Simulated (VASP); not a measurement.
# HgPb3 in VASP: further runs, part 2 of 2

VASP 6.6.1. Earlier steps stand in the parts before.

## 4. Single point, PBEsol

The input, INCAR:

```
SYSTEM = HgPb3
PREC = Accurate
ENCUT = 520
EDIFF = 1E-6
ISMEAR = -1
SIGMA = 0.15
LREAL = .FALSE.
LASPH = .TRUE.
NELM = 80
ALGO = Normal
ISIF = 2
LWAVE = .FALSE.
LCHARG = .FALSE.
GGA = PS
NBANDS = 35
```

The input, KPOINTS:

```
Automatic mesh
0
G
  6 6 3
  0 0 0
```

The input, POSCAR:

```
HgPb3
1.0
    3.9398670000      0.0000000000      0.0000000000
    0.0000000000      3.9398670000      0.0000000000
    0.0000000000      0.0000000000      7.6084640000
Hg Pb
1 3
Direct
   -0.0126907837      0.0000000000      0.0000000000
    0.5000000000      0.5000000000      0.2365450000
    0.5000000000      0.5000000000      0.7634550000
    0.0000000000      0.0000000000      0.5000000000
```

Potentials or basis: VASP PAW PBE potentials, release 64 (Hg, Pb_d).

Started as:

```sh
cat potpaw_PBE.64/Hg/POTCAR potpaw_PBE.64/Pb_d/POTCAR > POTCAR
mpirun -np 1 vasp_std > vasp.out
```

OUTCAR:

```text
SYSTEM = HgPb3
   PREC = Accurate
   ENCUT = 520
   EDIFF = 1E-6
   ISMEAR = -1
   LREAL = .FALSE.
   LASPH = .TRUE.
   NELM = 80
   ISIF = 2
   GGA = PS

 ion  position               nearest neighbor table
   1  0.987  0.000  0.000-   2 3.29   3 3.29   2 3.29   3 3.29   2 3.35   3 3.35   2 3.35   3 3.35
                             4 3.80   4 3.80
   2  0.500  0.500  0.237-   1 3.29   1 3.29   1 3.35   1 3.35   4 3.43   4 3.43   4 3.43   4 3.43
                             3 3.60   3 4.01
   3  0.500  0.500  0.763-   1 3.29   1 3.29   1 3.35   1 3.35   4 3.43   4 3.43   4 3.43   4 3.43
                             2 3.60   2 4.01
   4  0.000  0.000  0.500-   2 3.43   3 3.43   2 3.43   3 3.43   2 3.43   3 3.43   2 3.43   3 3.43
                             1 3.80   1 3.80

  LATTYP: Found a simple tetragonal cell.
 ALAT       =     3.9398670000
 C/A-ratio  =     1.9311474220

  Lattice vectors:

 A1 = (   3.9398670000,   0.0000000000,   0.0000000000)
 A2 = (   0.0000000000,   3.9398670000,   0.0000000000)
 A3 = (   0.0000000000,   0.0000000000,   7.6084640000)

Analysis of symmetry for initial positions (statically):
=====================================================================
 Subroutine PRICEL returns:
 Original cell was already a primitive cell.

 Routine SETGRP: Setting up the symmetry group for a
 simple tetragonal supercell.

 Subroutine GETGRP returns: Found  4 space group operations
 (whereof  4 operations were pure point group operations)
 out of a pool of 16 trial point group operations.

The static configuration has the point symmetry C_2v.

Analysis of symmetry for dynamics (positions and initial velocities):
=====================================================================
 Subroutine PRICEL returns:
 Original cell was already a primitive cell.

 Routine SETGRP: Setting up the symmetry group for a
 simple tetragonal supercell.
[... 125 lines left out ...]
   EFERMI_NEDOS =   21; number of points for ismear=-14 and -15
   IALGO  =     38    algorithm
   IMIX   =      4    mixing-type and parameters
     AMIX     =   0.40;   BMIX     =  1.00
     AMIX_MAG =   1.60;   BMIX_MAG =  1.00
  volume/ion in A,a.u.               =      29.53       199.25
  Fermi-wavevector in a.u.,A,eV,Ry     =   1.261206  2.383334 21.641981  1.590641
  Thomas-Fermi vector in A             =   2.394677
   LORBIT       =      0    0 simple, 1 ext, 2 COOP (PROOUT), +10 PAW based schemes
   GGA     = PS    functional components
   LHFCALC =     F    Hartree Fock is set to
   AEXX    =    0.0000 exact exchange contribution
   IVDW    =     0    specifies the selected vdW correction
   LEPSILON=     F    determine dielectric tensor
   LRPA    =     F    only Hartree local field effects (RPA)
 non-spin polarized calculation
  energy-cutoff  :      520.00
  volume of cell :      118.10
 maximum number of plane-waves:      3216
 NGX is ok and might be reduce to    30
   NGX = 15   NGY = 15   NGZ = 29

 number of electron      53.9999991 magnetization

 Free energy of the ion-electron system (eV)
  ---------------------------------------------------
  ext. energy  EPLUGINS =         0.00000000
  ---------------------------------------------------
  free energy    TOTEN  =       -12.48992318 eV

  energy without entropy =      -12.31685825  energy(sigma->0) =      -12.40339072

 E-fermi :   5.9155     XC(G=0): -10.3411

 val. band max:        5.8634799029   @ k =   0.3333   0.3333   0.0000
 cond. band min:       5.9570630765   @ k =   0.0000   0.0000   0.0000
 fundamental gap:      0.0935831737
 Fermi energy:         5.9154980967

 k-point     1 :       0.0000    0.0000    0.0000
  band No.  band energies     occupation
      1     -11.1560      2.00000
      2     -11.1511      2.00000
      3     -11.0864      2.00000
      4     -11.0864      2.00000
      5     -11.0846      2.00000
      6     -11.0752      2.00000
[... 901 lines left out ...]
     34      12.5020      0.00000
     35      12.7509      0.00000

 [... further k-points ...]

------------------------ aborting loop because EDIFF is reached ----------------------------------------

  FORCE on cell =-STRESS in cart. coord.  units (eV):
  Direction    XX          YY          ZZ          XY          YZ          ZX
  --------------------------------------------------------------------------------------
  -------------------------------------------------------------------------------------
  Total       -1.4914251     -1.4801869     -0.5717126      0.0000000      0.0000000      0.0000000
  in kB      -20.2326097    -20.0801535     -7.7558285      0.0000000      0.0000000      0.0000000
  external PRESSURE =     -16.0228639 kB  Pullay stress =       0.0000000 kB

 VOLUME and BASIS-vectors are now :
 -----------------------------------------------------------------------------
  energy-cutoff  :      520.00
  volume of cell :      118.10
      direct lattice vectors                 reciprocal lattice vectors
     3.939867000  0.000000000  0.000000000     0.253815674  0.000000000  0.000000000
     0.000000000  3.939867000  0.000000000     0.000000000  0.253815674  0.000000000
     0.000000000  0.000000000  7.608464000     0.000000000  0.000000000  0.131432573

 POSITION                                       TOTAL-FORCE (eV/Angst)
 -----------------------------------------------------------------------------------
      3.88987      0.00000      0.00000         0.062066      0.000000      0.000000
      1.96993      1.96993      1.79974        -0.023589      0.000000     -0.038114
      1.96993      1.96993      5.80872        -0.023589     -0.000000      0.038114
      0.00000      0.00000      3.80423        -0.014889      0.000000      0.000000
 -----------------------------------------------------------------------------------
    total drift:                                0.000105      0.000000      0.000000

  FREE ENERGIE OF THE ION-ELECTRON SYSTEM (eV)
  ---------------------------------------------------
  free  energy   TOTEN  =       -12.4899231756 eV

  energy  without entropy=      -12.3168582546  energy(sigma->0) =      -12.40339072
```

Wall time 75 s (1 thread of Intel Xeon Platinum 8559C (Emerald Rapids), shared host); peak memory 0.28 GiB.

What came out:

```
Free energy            : -12.4899 eV
Pressure               : -1.6 GPa
Largest force          : 0.062 eV/Å
Band gap on the k mesh : zero (bands 27 and 28 overlap by 4.17 eV)
```

Forces on the atoms (eV/Å):
```
Hg   0.062  0.000  0.000
Pb  -0.024  0.000 -0.038
Pb  -0.024  0.000  0.038
Pb  -0.015  0.000  0.000
```

Stress tensor (GPa, compression positive):
```
-2.02  0.00  0.00
 0.00 -2.01  0.00
 0.00  0.00 -0.78
```

Caveat: the PAW data sets were made with another functional, which shifts forces and pressure a little; spin-orbit coupling is left out, which moves the levels of the heavy elements.

## 5. Single point, PBEsol

The input, INCAR:

```
SYSTEM = HgPb3
  ALGO = Normal
  EDIFF = 1E-6
  ENCUT = 520
  GGA = PS
  ISIF = 2
  ISMEAR = -1
  LASPH = .True.
  LCHARG = .False.
  LREAL = .False.
  LWAVE = .False.
  NBANDS = 35
  NELM = 80
  PREC = Accurate
  SIGMA = 0.15
```

The input, KPOINTS:

```
k-points
0
Gamma
  6 6 3
  0 0 0
```

POSCAR, as its differences from that of step 4:

```diff
@@ -8,3 +8,3 @@
 Direct
-   -0.0126907837      0.0000000000      0.0000000000
+    0.0126907837      0.0000000000      0.0000000000
     0.5000000000      0.5000000000      0.2365450000
```

Potentials or basis: VASP PAW PBE potentials, release 64 (Hg, Pb_d).

Started as:

```sh
cat potpaw_PBE.64/Hg/POTCAR potpaw_PBE.64/Pb_d/POTCAR > POTCAR
mpirun -np 1 vasp_std > vasp.out
```

OUTCAR:

```text
SYSTEM = HgPb3
   EDIFF = 1E-6
   ENCUT = 520
   GGA = PS
   ISIF = 2
   ISMEAR = -1
   LASPH = .True.
   LREAL = .False.
   NELM = 80
   PREC = Accurate

 ion  position               nearest neighbor table
   1  0.013  0.000  0.000-   2 3.29   3 3.29   2 3.29   3 3.29   2 3.35   3 3.35   2 3.35   3 3.35
                             4 3.80   4 3.80
   2  0.500  0.500  0.237-   1 3.29   1 3.29   1 3.35   1 3.35   4 3.43   4 3.43   4 3.43   4 3.43
                             3 3.60   3 4.01
   3  0.500  0.500  0.763-   1 3.29   1 3.29   1 3.35   1 3.35   4 3.43   4 3.43   4 3.43   4 3.43
[... 1117 lines left out ...]
  --------------------------------------------------------------------------------------
  -------------------------------------------------------------------------------------
  Total       -1.4900278     -1.4787763     -0.5702936      0.0000000      0.0000000      0.0000000
  in kB      -20.2136543    -20.0610167     -7.7365794      0.0000000      0.0000000      0.0000000
  external PRESSURE =     -16.0037501 kB  Pullay stress =       0.0000000 kB

 VOLUME and BASIS-vectors are now :
 -----------------------------------------------------------------------------
  energy-cutoff  :      520.00
  volume of cell :      118.10
      direct lattice vectors                 reciprocal lattice vectors
     3.939867000  0.000000000  0.000000000     0.253815674  0.000000000  0.000000000
     0.000000000  3.939867000  0.000000000     0.000000000  0.253815674  0.000000000
     0.000000000  0.000000000  7.608464000     0.000000000  0.000000000  0.131432573

 POSITION                                       TOTAL-FORCE (eV/Angst)
 -----------------------------------------------------------------------------------
      0.05000      0.00000      0.00000        -0.062066      0.000000      0.000000
      1.96993      1.96993      1.79974         0.023588      0.000000     -0.038067
      1.96993      1.96993      5.80872         0.023588     -0.000000      0.038067
      0.00000      0.00000      3.80423         0.014891      0.000000      0.000000
 -----------------------------------------------------------------------------------
    total drift:                               -0.000110      0.000000     -0.000000

  FREE ENERGIE OF THE ION-ELECTRON SYSTEM (eV)
  ---------------------------------------------------
  free  energy   TOTEN  =       -12.4899231880 eV

  energy  without entropy=      -12.3168582760  energy(sigma->0) =      -12.40339073
```

OSZICAR:

```text
N       E                     dE             d eps       ncg     rms          rms(c)
DAV:   1     0.635471773912E+03    0.63547E+03   -0.26540E+04  2240   0.183E+03
DAV:   2     0.442635884124E+02   -0.59121E+03   -0.57644E+03  2257   0.482E+02
DAV:   3    -0.105652528612E+02   -0.54829E+02   -0.53848E+02  2616   0.186E+02
DAV:   4    -0.126369767189E+02   -0.20717E+01   -0.20661E+01  2617   0.386E+01
DAV:   5    -0.127227228841E+02   -0.85746E-01   -0.85741E-01  3076   0.731E+00    0.258E+00
DAV:   6    -0.124993569109E+02    0.22337E+00   -0.71097E-01  2772   0.782E+00    0.258E+00
DAV:   7    -0.124944557346E+02    0.49012E-02   -0.10691E-01  2645   0.273E+00    0.156E+00
DAV:   8    -0.124904317830E+02    0.40240E-02   -0.88982E-03  2733   0.862E-01    0.261E-01
DAV:   9    -0.124899060089E+02    0.52577E-03   -0.20797E-03  2726   0.371E-01    0.375E-02
DAV:  10    -0.124899231959E+02   -0.17187E-04   -0.27037E-04  2627   0.201E-01    0.236E-02
DAV:  11    -0.124899232997E+02   -0.10377E-06   -0.22277E-05  3148   0.642E-02    0.841E-03
DAV:  12    -0.124899231880E+02    0.11166E-06   -0.28237E-06  2149   0.158E-02
   1 F= -.12489923E+02 E0= -.12403391E+02  d E =-.173065E+00
```

It took 63 s on 1 thread of Intel Xeon Platinum 8559C (Emerald Rapids), shared host; peak memory 0.28 GiB.

Results:

- Free energy: -12.4899 eV
- Pressure: -1.6 GPa
- Largest force: 0.062 eV/Å
- Band gap on the k mesh: zero (bands 27 and 28 overlap by 4.17 eV)

Forces in eV/Å, atoms in the order of the input:
```
Hg  -0.062  0.000  0.000
Pb   0.024  0.000 -0.038
Pb   0.024  0.000  0.038
Pb   0.015  0.000  0.000
```

Stress tensor (GPa, compression positive):
```
-2.02  0.00  0.00
 0.00 -2.01  0.00
 0.00  0.00 -0.77
```

Caveat: the PAW data sets were made with another functional, which shifts forces and pressure a little; spin-orbit coupling is left out, which moves the levels of the heavy elements.

## 6. Single point, PBEsol

INCAR, as its differences from that of step 5:

```diff
@@ -12,3 +12,3 @@
   NBANDS = 35
-  NELM = 80
+  NELM = 60
   PREC = Accurate
```

KPOINTS is that of step 5.

POSCAR, as its differences from that of step 5:

```diff
@@ -8,3 +8,3 @@
 Direct
-    0.0126907837      0.0000000000      0.0000000000
+    0.0253815674      0.0000000000      0.0000000000
     0.5000000000      0.5000000000      0.2365450000
```

Potentials or basis: VASP PAW PBE potentials, release 64 (Hg, Pb_d).

Started as:

```sh
cat potpaw_PBE.64/Hg/POTCAR potpaw_PBE.64/Pb_d/POTCAR > POTCAR
mpirun -np 1 vasp_std > vasp.out
```

It took 63 s on 1 thread of Intel Xeon Platinum 8559C (Emerald Rapids), shared host; peak memory 0.28 GiB.

Results (log left out):

```
Free energy            : -12.4853 eV
Pressure               : -1.6 GPa
Largest force          : 0.124 eV/Å
Band gap on the k mesh : zero (bands 27 and 28 overlap by 4.16 eV)
```

Forces on the atoms (eV/Å):
```
Hg  -0.124  0.000  0.000
Pb   0.047  0.000 -0.030
Pb   0.047  0.000  0.030
Pb   0.030  0.000  0.000
```

Stress tensor (GPa, compression positive):
```
-2.02  0.00  0.00
 0.00 -1.95  0.00
 0.00  0.00 -0.73
```

Levels at points of the mesh, in eV from the Fermi level:
```tsv
k point	band 23	band 24	band 25	band 26	band 27	band 28	band 29	band 30	band 31	band 32
(0.00, 0.00, 0.00)	-6.69	-3.02	0.04	0.05	0.39	2.31	2.43	3.09	3.09	3.84
(0.50, 0.00, 0.00)	-6.16	-4.62	-3.60	-3.47	2.24	2.71	2.88	2.96	3.44	3.65
(0.00, 0.50, 0.00)	-6.16	-4.62	-3.61	-3.47	2.25	2.70	2.90	2.95	3.46	3.65
(0.50, 0.50, 0.00)	-6.29	-3.67	-3.64	-2.77	-0.64	-0.39	-0.32	-0.20	0.07	0.08
```

Caveat: the PAW data sets were made with another functional, which shifts forces and pressure a little; spin-orbit coupling is left out, which moves the levels of the heavy elements.

## 7. Overview

```tsv
cell	gap on the mesh (eV)	pressure (GPa)	largest force (eV/Å)
as given, atomic positions A	none	-1.6	0.04
as given, atomic positions B	none	-1.6	0.12
as given, atomic positions C	none	-1.6	0.06
```

Alike in all rows: task single point; level PBEsol; potentials or basis VASP PAW PBE potentials, release 64 (Hg, Pb_d); no spin polarisation; k mesh 6 × 6 × 3; cutoff (eV) 520; smearing fermi-dirac 0.15 eV.

Caveats: the PAW data sets were made with another functional, which shifts forces and pressure a little; spin-orbit coupling is left out, which moves the levels of the heavy elements.

Total energies depend on the potentials used, so only differences within one code and one set of settings carry meaning.

The gap in the log of VASP goes by the Fermi energy; the results here count the filled bands.